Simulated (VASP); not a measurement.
# CoO: structure and properties in VASP

What structure and properties does r2SCAN give CoO, and how near are they to the measured ones? The steps: full relaxation (r2SCAN), second relaxation, single point with fields (r2SCAN), bands along the symmetry lines (r2SCAN), total and projected DOS (r2SCAN), zone-centre phonons (r2SCAN), optical spectrum (r2SCAN), band structure (HSE06) and band structure (TB-mBJ). Left out of this account: 1 further run (core levels: core levels are not valid at this level). The start is a cell from a database of measured crystal structures.

Program: VASP 6.6.1. Level of theory: r2SCAN, spin-polarised from a ferromagnetic start (one magnetic atom a cell); plane waves and PAW (Co, O), in the first sound run; inputs show where later runs differ. Results are calculated unless marked as measured.

The experiments to compare with:

“Disentangling orbital and spin exchange interactions for Co2+ on a rocksalt lattice” (2018, arxiv:1807.05012) reports for CoO, rocksalt, by powder X-ray diffraction (polycrystalline end member, 300 K): lattice constant a (cubic cell parameter) 4.2594 ± 0.0004 Å [room-temperature value].

For CoO, rocksalt, paramagnetic (single crystal platelet, 295 K), “Optical Spectroscopy in CoO: Phonons, Electric, and Magnetic Excitations” (2008, arxiv:0809.0997) gives, by infrared reflectivity: infrared mode (T1u TO) 335.7 cm⁻¹ [Room-temperature value in the paramagnetic phase; the text gives 335.4 cm-1 from Lorentz …].

This is a report of a sequence of runs, with most program output left out.

### Step 1. The starting structure

Before any relaxation, the start is as follows. The structure is cubic, space group Fm-3m (No. 225). The conventional cell has a = 4.263 Å, b = 4.263 Å, c = 4.263 Å, α = 90.00°, β = 90.00°, γ = 90.00°. Nearest to Co lie 6 O at 2.13 Å. Nearest to O lie 6 Co at 2.13 Å. Farther neighbours and most contacts between anions are not listed.

Structure file:

```
Co O
1.0
     0.00000    2.13150    2.13150
     2.13150    0.00000    2.13150
     2.13150    2.13150    0.00000
Co O
1 1
Cartesian
  0.0000 0.0000 0.0000
  2.1315 2.1315 2.1315
```

### Step 2. Full relaxation (r2SCAN)

Properties are meant for the cell that this level of theory prefers, so cell and atoms are relaxed first (ISIF = 3) until forces and stress are small; EDIFFG sets the threshold. r2SCAN adds the kinetic-energy density, costs more than a GGA and is run with LASPH.

INCAR

```
SYSTEM = CoO
PREC = Accurate
ENCUT = 520
EDIFF = 1E-06
NELM = 100
ISMEAR = 0
SIGMA = 0.05
LREAL = .FALSE.
ALGO = Normal
METAGGA = R2SCAN
LASPH = .TRUE.
NBANDS = 14
ISPIN = 2
MAGMOM = 2 0
LMAXMIX = 4
LORBIT = 11
LWAVE = .FALSE.
LCHARG = .FALSE.
KPAR = 2
IBRION = 2
NSW = 60
ISIF = 3
EDIFFG = -0.01
```

POSCAR

```
CoO
1.0
    0.0000000000      2.1315000000      2.1315000000
    2.1315000000      0.0000000000      2.1315000000
    2.1315000000      2.1315000000      0.0000000000
Co O
1 1
Direct
    0.0000000000      0.0000000000      0.0000000000
    0.5000000000      0.5000000000      0.5000000000
```

KPOINTS

```
Automatic mesh
0
Gamma
9 9 9
0 0 0
```

PAW data sets: Co and O (PBE family, release 64).

Started as:

```console
> mpirun -np 2 vasp_std
```

Run time: 91 s. Hardware: 2 MPI ranks of AMD EPYC 9R14 (Zen 4), shared host; peak memory 0.27 GiB.

The cell holds one magnetic atom, so no antiferromagnetic order fits into it. Experiment finds antiferromagnetic order in this phase (below 291 K, arxiv:2004.06613), so this ferromagnetic run describes another state. The k-mesh is coarse for a metal. The PAW data sets were made with PBE, which is usual practice but a small mismatch for other functionals. Oxides and halides of Co are often magnetic insulators, and a metal at this level, without U or exact exchange, may be an artefact. The run keeps the 48 symmetry operations of its start, so it cannot find a distortion of lower symmetry.

Step by step:

| step | energy less that of the first step (eV) | largest force (eV/Å) | pressure (GPa) | volume (Å³) |
| --- | --- | --- | --- | --- |
| 1 | 0.0000 | 0.0000 | -7.57 | 19.37 |
| 2 | -0.0075 | 0.0000 | 6.57 | 18.11 |
| 3 | -0.0180 | 0.0000 | 0.05 | 18.64 |

| conventional cell, symmetrised | before | after | change |
| --- | --- | --- | --- |
| a (Å) | 4.263 | 4.209 | -1.3 % |
| b (Å) | 4.263 | 4.209 | -1.3 % |
| c (Å) | 4.263 | 4.209 | -1.3 % |
| volume (Å³/atom) | 9.68 | 9.32 | -3.8 % |

The relaxed structure:

```
Co O
1.0
     0.00000    2.10443    2.10443
     2.10443    0.00000    2.10443
     2.10443    2.10443    0.00000
Co O
1 1
Cartesian
  0.0000 0.0000 0.0000
  2.1044 2.1044 2.1044
```

This step gave:

* electrons: 15
* bands: 14
* irreducible k points: 35
* symmetry operations: 48
* free energy (TOTEN): -21.07 eV
* energy at zero smearing: -21.06 eV
* Fermi energy: 8.304 eV
* pressure: 0.04708 GPa
* moment of the cell, from the last line of the log: 3 μB
* metallic: yes
* SCF cycles over all ionic steps: 34

Spin moment in the PAW sphere by atom:

| atom | spin moment in the PAW sphere (μB) |
| --- | --- |
| Co1 | 2.69 |
| O2 | 0.29 |

It ends with forces that vanish by symmetry and a pressure of 0.05 GPa. The volume lies -3.8 % from that of the database's start, which holds the thermal and zero-point expansion of its experiment.

### Step 3. Second relaxation

The basis stayed that of the start cell while the cell moved. A rerun from the cell reached resets it; the error of the finite cutoff stays.

INCAR is that of step 2.

POSCAR

```
CoO
1.0
    0.0000000000      2.1044315480      2.1044315480
    2.1044315480      0.0000000000      2.1044315480
    2.1044315480      2.1044315480      0.0000000000
Co O
1 1
Direct
    0.0000000000      0.0000000000      0.0000000000
    0.5000000000      0.5000000000      0.5000000000
```

KPOINTS is that of step 2.

Started as:

```console
> mpirun -np 2 vasp_std
```

Wall time 41 s (2 MPI ranks); peak memory 0.26 GiB; 80 s of CPU time.

Little changed from the start: no atom moved by 0.005 Å and no cell edge by 0.1 %.

This step gave:

```yaml
fermi_energy: 8.305 eV
pressure: 0.04072 GPa
moment_of_the_cell_from_the_last_line_of_the_log: 3.000 μB
scf_cycles_over_all_ionic_steps: 16
```

It ends with forces that vanish by symmetry and a pressure of 0.04 GPa. The volume moved by under 0.01 %: the run met its threshold at the first step.

### Step 4. Single point with fields (r2SCAN)

The relaxed cell gets a fresh self-consistent run, on a basis set for its own volume, to fix the density and to check the remaining stress.

INCAR: that of step 3 with these lines changed.

```diff
@@ -17,7 +17,5 @@
 LWAVE = .FALSE.
-LCHARG = .FALSE.
-KPAR = 2
-IBRION = 2
-NSW = 60
-ISIF = 3
-EDIFFG = -0.01
+LCHARG = .TRUE.
+ISIF = 2
+LELF = .TRUE.
+LVHAR = .TRUE.
```

POSCAR is that of step 3.

KPOINTS is that of step 3.

Started as:

```console
> mpirun -np 2 vasp_std
```

Run time: 41 s. Hardware: 2 MPI ranks; peak memory 0.22 GiB; 80 s of CPU time.

With spin, VASP writes an ELF for each channel.

Numbers from this step:

```
electronic steps : 16
```

Valence electrons inside each PAW sphere by angular momentum. Sphere charges, by row:

| atom | s (e) | p (e) | d (e) | tot (e) |
| --- | --- | --- | --- | --- |
| Co1 | 0.307 | 0.392 | 7.128 | 7.827 |
| O2 | 1.557 | 3.495 | 0 | 5.052 |

Spin density in the ac plane of the conventional cell at fractional y = 0.000, with atoms of Co and O within 0.2 Å of it.

Ten even steps from '_' (0.0 e/Å³) to '@' (3.7 e/Å³), each cell a mean:
```
%%++..______....________--**
==::____________________..--
____________________________
____________________________
____________..::..__________
__________::++**--..________
..________==%%@@**::______..
..________--**%%++..______..
__________..--==::__________
____________________________
____________________________
::..______________________..
**--..__________________::++
@@**::______....________==%%
```
Columns run along a (4.2 Å), rows up along c (4.2 Å), edges of the conventional cell, whose origin can differ from the input's. Atoms in or near the plane, at fractional coordinates: Co at (0.00, 0.00), Co at (0.50, 0.50), O at (0.50, 0.00), O at (0.00, 0.50).

Valence density in the ac plane of the conventional cell at fractional y = 0.000, with atoms of Co and O within 0.2 Å of it. It is the smooth field of the valence electrons, not physical close to the nuclei.

Ten even steps from '0' (0.2 e/Å³) to '9' (8.8 e/Å³), each cell a mean:
```
85100257410026
32000022100012
00000000000000
00000000000000
10000011100001
52000256310014
85100389610027
74100268510025
21000123200002
00000000000000
00000000000000
11000011000001
63100145200025
96100278510038
```
Columns run along a (4.2 Å), rows up along c (4.2 Å), edges of the conventional cell, whose origin can differ from the input's. Atoms in or near the plane, at fractional coordinates: Co at (0.00, 0.00), Co at (0.50, 0.50), O at (0.50, 0.00), O at (0.00, 0.50).

Electrostatic potential energy in the ac plane of the conventional cell at fractional y = 0.000, with atoms of Co and O within 0.2 Å of it. With pseudopotentials it is smooth inside the atoms' cores, unlike the true potential.

Ten even steps from '_' (-92 eV) to '@' (1 eV), each cell a mean:
```
__::##@@@@##====++@@@@%%++__
==**%%@@@@@@##**%%@@@@@@##++
%%%%@@@@@@@@@@@@@@@@@@@@@@%%
@@@@@@@@@@@@@@@@@@@@@@@@@@@@
%%@@@@@@@@%%##**##@@@@@@@@@@
==**@@@@%%**::..==##@@@@%%++
====%%@@%%==____..**@@@@**==
==++@@@@%%++____::##@@@@##==
**%%@@@@@@##++==**%%@@@@@@##
@@@@@@@@@@@@%%%%%%@@@@@@@@@@
@@@@@@@@@@@@@@@@@@@@@@@@@@@@
**##@@@@@@@@@@%%@@@@@@@@%%##
..==##@@@@%%++==**@@@@%%**::
__..**@@@@**======%%@@%%==__
```
Columns run along a (4.2 Å; values clipped at the 3rd and 97th percentile), rows up along c (4.2 Å), edges of the conventional cell, whose origin can differ from the input's. Atoms in or near the plane, at fractional coordinates: Co at (0.00, 0.00), Co at (0.50, 0.50), O at (0.50, 0.00), O at (0.00, 0.50).

In this run the pressure is 0.04 GPa, small enough to go on.

### Step 5. Bands along the symmetry lines (r2SCAN)

This step: r2SCAN, spin-polarised from a ferromagnetic start; plane waves and PAW (Co, O) (VASP 6.6.1).

The mesh alone shows little of the dispersion and can miss band extrema, so KPOINTS_OPT adds a path through the symmetry points after the self-consistent cycle.

INCAR

```
SYSTEM = CoO
PREC = Accurate
ENCUT = 520
EDIFF = 1E-06
NELM = 100
ISMEAR = 0
SIGMA = 0.05
LREAL = .FALSE.
ALGO = Normal
METAGGA = R2SCAN
LASPH = .TRUE.
NBANDS = 20
ISPIN = 2
MAGMOM = 2.689 0.294
LMAXMIX = 4
LORBIT = 11
LWAVE = .FALSE.
LCHARG = .FALSE.
KPAR = 2
```

POSCAR is that of step 4.

KPOINTS is that of step 4.

KPOINTS_OPT

```
Line mode
16
Line-mode
Reciprocal
  0.00000000   0.00000000   0.00000000 GAMMA
  0.50000000   0.00000000   0.50000000 X

  0.50000000   0.00000000   0.50000000 X
  0.50000000   0.25000000   0.75000000 W

  0.50000000   0.25000000   0.75000000 W
  0.37500000   0.37500000   0.75000000 K

  0.37500000   0.37500000   0.75000000 K
  0.00000000   0.00000000   0.00000000 GAMMA

  0.00000000   0.00000000   0.00000000 GAMMA
  0.50000000   0.50000000   0.50000000 L

  0.50000000   0.50000000   0.50000000 L
  0.62500000   0.25000000   0.62500000 U

  0.62500000   0.25000000   0.62500000 U
  0.50000000   0.25000000   0.75000000 W

  0.50000000   0.25000000   0.75000000 W
  0.50000000   0.50000000   0.50000000 L

  0.50000000   0.50000000   0.50000000 L
  0.37500000   0.37500000   0.75000000 K

  0.62500000   0.25000000   0.62500000 U
  0.50000000   0.00000000   0.50000000 X
```

Started as:

```console
> mpirun -np 2 vasp_std
```

The job ended after 2.4 min (2 MPI ranks; peak memory 0.3 GiB).

This step gave:

```
bands    : 20
pressure : 0.03184 GPa
```

Spin up. The electronic bands at the labelled points (eV, zero at the Fermi level; v1 is the highest filled band, c1 the lowest empty one):

| point | v4 | v3 | v2 | v1 | c1 |
| --- | --- | --- | --- | --- | --- |
| Γ | -3.70 | -3.45 | -3.45 | -3.45 | 1.57 |
| 0.53 of the way | -3.89 | -2.41 | -2.41 | -2.29 | 5.75 |
| X | -3.73 | -3.16 | -2.69 | -2.69 | 6.59 |
| 0.47 of the way | -3.33 | -2.69 | -2.68 | -2.49 | 7.42 |
| W | -2.84 | -2.84 | -2.69 | -1.88 | 8.95 |
| 0.47 of the way | -2.81 | -2.80 | -2.59 | -1.85 | 8.63 |
| K | -2.82 | -2.65 | -2.51 | -1.81 | 8.23 |
| 0.47 of the way | -3.31 | -2.43 | -2.35 | -0.53 | 5.82 |
| Γ | -3.70 | -3.45 | -3.45 | -3.45 | 1.57 |
| 0.47 of the way | -3.42 | -2.90 | -1.49 | -1.49 | 4.10 |
| L | -3.00 | -2.33 | -0.26 | -0.26 | 5.65 |
| 0.47 of the way | -2.96 | -2.42 | -1.32 | -0.69 | 7.24 |
| U | -2.82 | -2.65 | -2.51 | -1.81 | 8.23 |
| 0.47 of the way | -2.81 | -2.78 | -2.57 | -1.84 | 8.56 |
| W | -2.84 | -2.84 | -2.69 | -1.88 | 8.95 |
| 0.47 of the way | -2.96 | -2.48 | -1.79 | -1.02 | 8.16 |
| L | -3.00 | -2.33 | -0.26 | -0.26 | 5.65 |
| 0.53 of the way | -2.95 | -2.45 | -1.54 | -0.81 | 7.61 |
| K | -2.82 | -2.65 | -2.51 | -1.81 | 8.23 |
| jump to U | -2.82 | -2.65 | -2.51 | -1.81 | 8.23 |
| 0.47 of the way | -2.93 | -2.87 | -2.73 | -2.64 | 7.13 |
| X | -3.73 | -3.16 | -2.69 | -2.69 | 6.59 |

Of the projections kept (Co, O), the largest for each band there; the rest of the weight can lie on other orbitals:

| point | v4 | v3 | v2 | v1 | c1 |
| --- | --- | --- | --- | --- | --- |
| Γ | Co 1.00 | O 0.95 | O 0.95 | O 0.95 | Co 0.64 |
| X | Co 1.00 | Co 0.95 | Co 1.00 | Co 1.00 | Co 0.95 |
| W | Co 0.87 | Co 0.87 | Co 1.00 | Co 0.76 | Co 0.76 |
| K | Co 1.00 | Co 0.84 | Co 0.93 | Co 0.66 | Co 0.87 |
| Γ | Co 1.00 | O 0.95 | O 0.95 | O 0.95 | Co 0.64 |
| L | Co 1.00 | Co 0.88 | Co 0.54 | Co 0.54 | Co 0.78 |

Spin down. The electronic bands at the labelled points (eV, zero at the Fermi level; # counts the bands kept):

| point | #2 | #3 | #4 | #5 | #6 | #7 | #8 | #9 |
| --- | --- | --- | --- | --- | --- | --- | --- | --- |
| Γ | -2.72 | -2.72 | -1.19 | -1.19 | -1.19 | 0.96 | 0.97 | 2.38 |
| 0.53 of the way | -3.83 | -3.83 | -1.85 | 0.04 | 0.04 | 1.26 | 2.04 | 7.03 |
| X | -4.09 | -4.09 | -2.35 | 0.10 | 0.10 | 1.51 | 2.05 | 7.69 |
| 0.47 of the way | -4.86 | -4.67 | -1.52 | 0.04 | 0.10 | 1.82 | 2.26 | 8.53 |
| W | -5.97 | -5.27 | -0.41 | -0.41 | 0.10 | 1.92 | 2.63 | 10.21 |
| 0.47 of the way | -5.90 | -4.89 | -0.78 | -0.15 | 0.12 | 2.01 | 2.62 | 9.80 |
| K | -5.98 | -4.51 | -1.05 | -0.06 | 0.14 | 2.16 | 2.60 | 9.29 |
| 0.47 of the way | -4.68 | -4.43 | -0.69 | -0.16 | -0.05 | 1.65 | 3.48 | 6.73 |
| Γ | -2.72 | -2.72 | -1.19 | -1.19 | -1.19 | 0.96 | 0.97 | 2.38 |
| 0.47 of the way | -3.92 | -3.92 | -0.67 | -0.67 | -0.57 | 2.35 | 2.35 | 4.93 |
| L | -4.84 | -4.84 | -0.12 | -0.12 | 0.20 | 3.74 | 3.74 | 6.11 |
| 0.47 of the way | -5.28 | -4.75 | -0.33 | -0.13 | 0.14 | 2.83 | 3.42 | 7.92 |
| U | -5.98 | -4.51 | -1.05 | -0.06 | 0.14 | 2.16 | 2.60 | 9.29 |
| 0.47 of the way | -5.92 | -4.82 | -0.84 | -0.12 | 0.12 | 2.04 | 2.62 | 9.70 |
| W | -5.97 | -5.27 | -0.41 | -0.41 | 0.10 | 1.92 | 2.63 | 10.21 |
| 0.47 of the way | -5.48 | -4.80 | -0.32 | -0.27 | 0.13 | 2.51 | 3.19 | 8.89 |
| L | -4.84 | -4.84 | -0.12 | -0.12 | 0.20 | 3.74 | 3.74 | 6.11 |
| 0.53 of the way | -5.40 | -4.73 | -0.39 | -0.13 | 0.13 | 2.68 | 3.33 | 8.31 |
| K | -5.98 | -4.51 | -1.05 | -0.06 | 0.14 | 2.16 | 2.60 | 9.29 |
| jump to U | -5.98 | -4.51 | -1.05 | -0.06 | 0.14 | 2.16 | 2.60 | 9.29 |
| 0.47 of the way | -4.90 | -4.25 | -1.78 | 0.06 | 0.12 | 1.87 | 2.12 | 8.22 |
| X | -4.09 | -4.09 | -2.35 | 0.10 | 0.10 | 1.51 | 2.05 | 7.69 |

Of the projections kept (Co, O), the largest for each band there; the rest of the weight can lie on other orbitals:

| point | #2 | #3 | #4 | #5 | #6 | #7 | #8 | #9 |
| --- | --- | --- | --- | --- | --- | --- | --- | --- |
| Γ | O 0.95 | O 0.95 | Co 1.00 | Co 1.00 | Co 1.00 | Co 1.00 | Co 1.00 | Co 0.61 |
| X | O 0.86 | O 0.86 | Co 1.00 | Co 1.00 | Co 1.00 | Co 1.00 | Co 0.95 | Co 0.95 |
| W | O 0.68 | O 0.69 | Co 0.91 | Co 0.91 | Co 1.00 | Co 0.96 | Co 0.93 | Co 0.74 |
| K | O 0.64 | O 0.74 | Co 0.91 | Co 1.00 | Co 0.95 | Co 0.95 | Co 0.90 | Co 0.88 |
| Γ | O 0.95 | O 0.95 | Co 1.00 | Co 1.00 | Co 1.00 | Co 1.00 | Co 1.00 | Co 0.61 |
| L | O 0.62 | O 0.62 | Co 0.97 | Co 0.97 | Co 0.90 | Co 0.77 | Co 0.77 | Co 0.75 |

There is no gap at this level.

Spin up: The path shows an indirect gap of 1.84 eV (valence top at L, conduction bottom at Γ). The least direct gap is 4.80 eV. Spin down: of the bands kept, 2 cross the Fermi level on this path.

### Step 6. Total and projected DOS (r2SCAN)

Here the states are counted by energy and projected on the atoms. The mesh is finer than in the run before.

INCAR: that of step 5 with these lines changed.

```diff
@@ -5,3 +5,3 @@
 NELM = 100
-ISMEAR = 0
+ISMEAR = -5
 SIGMA = 0.05
@@ -19 +19,2 @@
 KPAR = 2
+NEDOS = 2001
```

POSCAR is that of step 5.

KPOINTS

```
Automatic mesh
0
Gamma
13 13 13
0 0 0
```

Started as:

```console
> mpirun -np 2 vasp_std
```

Wall time 2 min (2 MPI ranks); peak memory 0.32 GiB.

Flat bands give spikes narrower than the energy grid here, so the curve is not tabled. With tetrahedra the forces and stress of a metal are not exact derivatives of the energy.

Numbers from this step:

| Quantity | Value |
| --- | --- |
| irreducible k points | 84 |
| free energy (TOTEN) | -21.06 eV |
| Fermi energy | 8.296 eV |
| pressure | -0.02546 GPa |
| DOS at the Fermi level | 3.267 states/eV/cell |

The finer mesh and the other smearing move the Fermi level by -0.01 eV from the 9×9×9 run, a small shift, which tests the Fermi level alone.

### Step 7. Zone-centre phonons (r2SCAN)

Zone-centre modes test whether the atoms sit at a minimum within this cell. IBRION = 6 takes the force constants from differences of forces between displaced cells, so the forces must be tight.

INCAR

```
SYSTEM = CoO
PREC = Accurate
ENCUT = 520
EDIFF = 1E-08
NELM = 100
ISMEAR = 1
SIGMA = 0.2
LREAL = .FALSE.
ALGO = Normal
METAGGA = R2SCAN
LASPH = .TRUE.
NBANDS = 14
ISPIN = 2
MAGMOM = 2.689 0.294
LMAXMIX = 4
LORBIT = 11
LWAVE = .FALSE.
LCHARG = .FALSE.
KPAR = 2
IBRION = 6
NFREE = 2
POTIM = 0.015
ISIF = 2
NSW = 1
```

POSCAR is that of step 6.

KPOINTS

```
Automatic mesh
0
Gamma
16 16 16
0 0 0
```

Started as:

```console
> mpirun -np 2 vasp_std
```

It took 26 min on 2 MPI ranks; peak memory 0.71 GiB.

The last energy, forces, stress and levels in OUTCAR belong to the last displaced cell, not to the cell of POSCAR.

This step gave:

| Property | Result |
| --- | --- |
| bands | 14 |
| irreducible k points | 145 |
| pressure of the cell | 0.2210 GPa |
| largest force of the cell | 0 eV/Å |

The modes at Γ (shares of kinetic energy by element, %):

| mode | frequency (cm⁻¹) | symmetry | Co % | O % |
| --- | --- | --- | --- | --- |
| 1 | -1.2 | acoustic | 78 | 22 |
| 2 | -1.2 | acoustic | 78 | 22 |
| 3 | -1.2 | acoustic | 78 | 22 |
| 4 | 295.5 | T1u | 22 | 78 |
| 5 | 295.5 | T1u | 22 | 78 |
| 6 | 295.5 | T1u | 22 | 78 |

Displacements in mode 4 (295.5 cm⁻¹), the largest set to 1:
```
Co1  0.00  0.00 -0.27
O2   0.00  0.00  1.00
```

The three acoustic modes lie within 1.2 cm⁻¹ of zero, and all others are real. By the characters of their eigenvectors the optical modes sort into (cm⁻¹) infrared active: T1u 295.

### Step 8. Optical spectrum (r2SCAN)

LOPTICS sums transitions from filled to empty bands. NBANDS is raised for it.

INCAR

```
SYSTEM = CoO
PREC = Accurate
ENCUT = 520
EDIFF = 1E-06
NELM = 100
ISMEAR = 0
SIGMA = 0.05
LREAL = .FALSE.
ALGO = Normal
METAGGA = R2SCAN
LASPH = .TRUE.
NBANDS = 23
ISPIN = 2
MAGMOM = 2.689 0.294
LMAXMIX = 4
LORBIT = 11
LWAVE = .FALSE.
LCHARG = .FALSE.
KPAR = 2
LOPTICS = .TRUE.
NEDOS = 1500
CSHIFT = 0.1
```

POSCAR is that of step 7.

KPOINTS

```
Automatic mesh
0
Gamma
13 13 13
0 0 0
```

Started as:

```console
> mpirun -np 2 vasp_std
```

Wall time 2.4 min (2 MPI ranks); peak memory 0.45 GiB; 4.8 min of CPU time.

These are independent-particle spectra without excitons or local fields, and fine structure depends on the mesh and on CSHIFT. The intraband (Drude) part is not in this spectrum.

This step gave:

| Quantity | Value |
| --- | --- |
| bands | 23 |
| irreducible k points | 84 |
| free energy (TOTEN) | -21.07 eV |
| Fermi energy | 8.303 eV |
| pressure | 0.02067 GPa |

The imaginary dielectric function, xx has structure finer than the step of the table below, so its rows give means over 0.5 eV, whole bins alone (the curve runs from 0 to 25.0 eV). Peaks (eV: height): 0.16: 46.7.

The imaginary dielectric function, xx by photon energy; means over each step:

| photon energy (eV) | imaginary dielectric function, xx |
| --- | --- |
| 0.5 | 21.4 |
| 1.0 | 3.20 |
| 1.5 | 2.15 |
| 2.0 | 2.32 |
| 2.5 | 1.34 |
| 3.0 | 1.07 |
| 3.5 | 0.790 |
| 4.0 | 1.27 |
| 4.5 | 2.11 |
| 5.0 | 3.40 |
| 5.5 | 4.31 |
| 6.0 | 5.25 |
| 6.5 | 5.24 |
| 7.0 | 4.77 |
| 7.5 | 3.74 |
| 8.0 | 3.43 |
| 8.5 | 2.63 |
| 9.0 | 2.45 |
| 9.5 | 2.11 |
| 10.0 | 2.33 |
| 10.5 | 1.64 |
| 11.0 | 2.10 |
| 11.5 | 2.25 |
| 12.0 | 2.72 |
| 12.5 | 3.11 |
| 13.0 | 3.34 |
| 13.5 | 3.47 |
| 14.0 | 3.14 |
| 14.5 | 2.57 |
| 15.0 | 2.37 |
| 15.5 | 2.31 |
| 16.0 | 2.64 |
| 16.5 | 3.16 |
| 17.0 | 3.00 |
| 17.5 | 3.21 |
| 18.0 | 2.46 |
| 18.5 | 2.13 |
| 19.0 | 1.69 |
| 19.5 | 1.34 |
| 20.0 | 1.12 |
| 20.5 | 1.07 |
| 21.0 | 1.07 |
| 21.5 | 1.20 |
| 22.0 | 1.08 |
| 22.5 | 0.744 |
| 23.0 | 0.796 |
| 23.5 | 0.673 |
| 24.0 | 0.678 |
| 24.5 | 0.555 |

Table of real dielectric function, xx by photon energy:

photon energy (eV), real dielectric function, xx and a bar from the least value:
```
        0       78.9 ##############################
        1        0.5 
        2        3.0 #
        3        4.1 ##
        4        5.8 ##
        5        6.1 ###
        6        4.7 ##
        7        1.3 #
        8        1.3 #
        9        1.2 #
       10        1.6 #
       11        2.4 #
       12        2.7 #
       13        2.1 #
       14        0.8 #
       15        1.0 #
       16        1.2 #
       17        0.5 
       18       -0.5 
       19       -0.8 
       20       -0.4 
       21        0.1 
       22       -0.2 
       23        0.0 
       24        0.1
```

[end of part 1 of 2]

[Lines on the potential files, build, host, timing and source positions are cut from VASP's logs without a mark.]

[Logs are printed without paths, hosts, clocks, repeated set-up lines and the standing remarks that a program may print on its own settings, such as how far it seeks lower states.]

[Hosts, paths, dates, database ids (printed as entryN), source tags and the programs' standing remarks are cut or masked in the printed files.]

[A measured line is paired with the nearest computed mode of its activity, which favours agreement.]

[In band tables of VASP the shares of atoms and orbitals are scaled to a sum of 1 inside the atoms' spheres.]
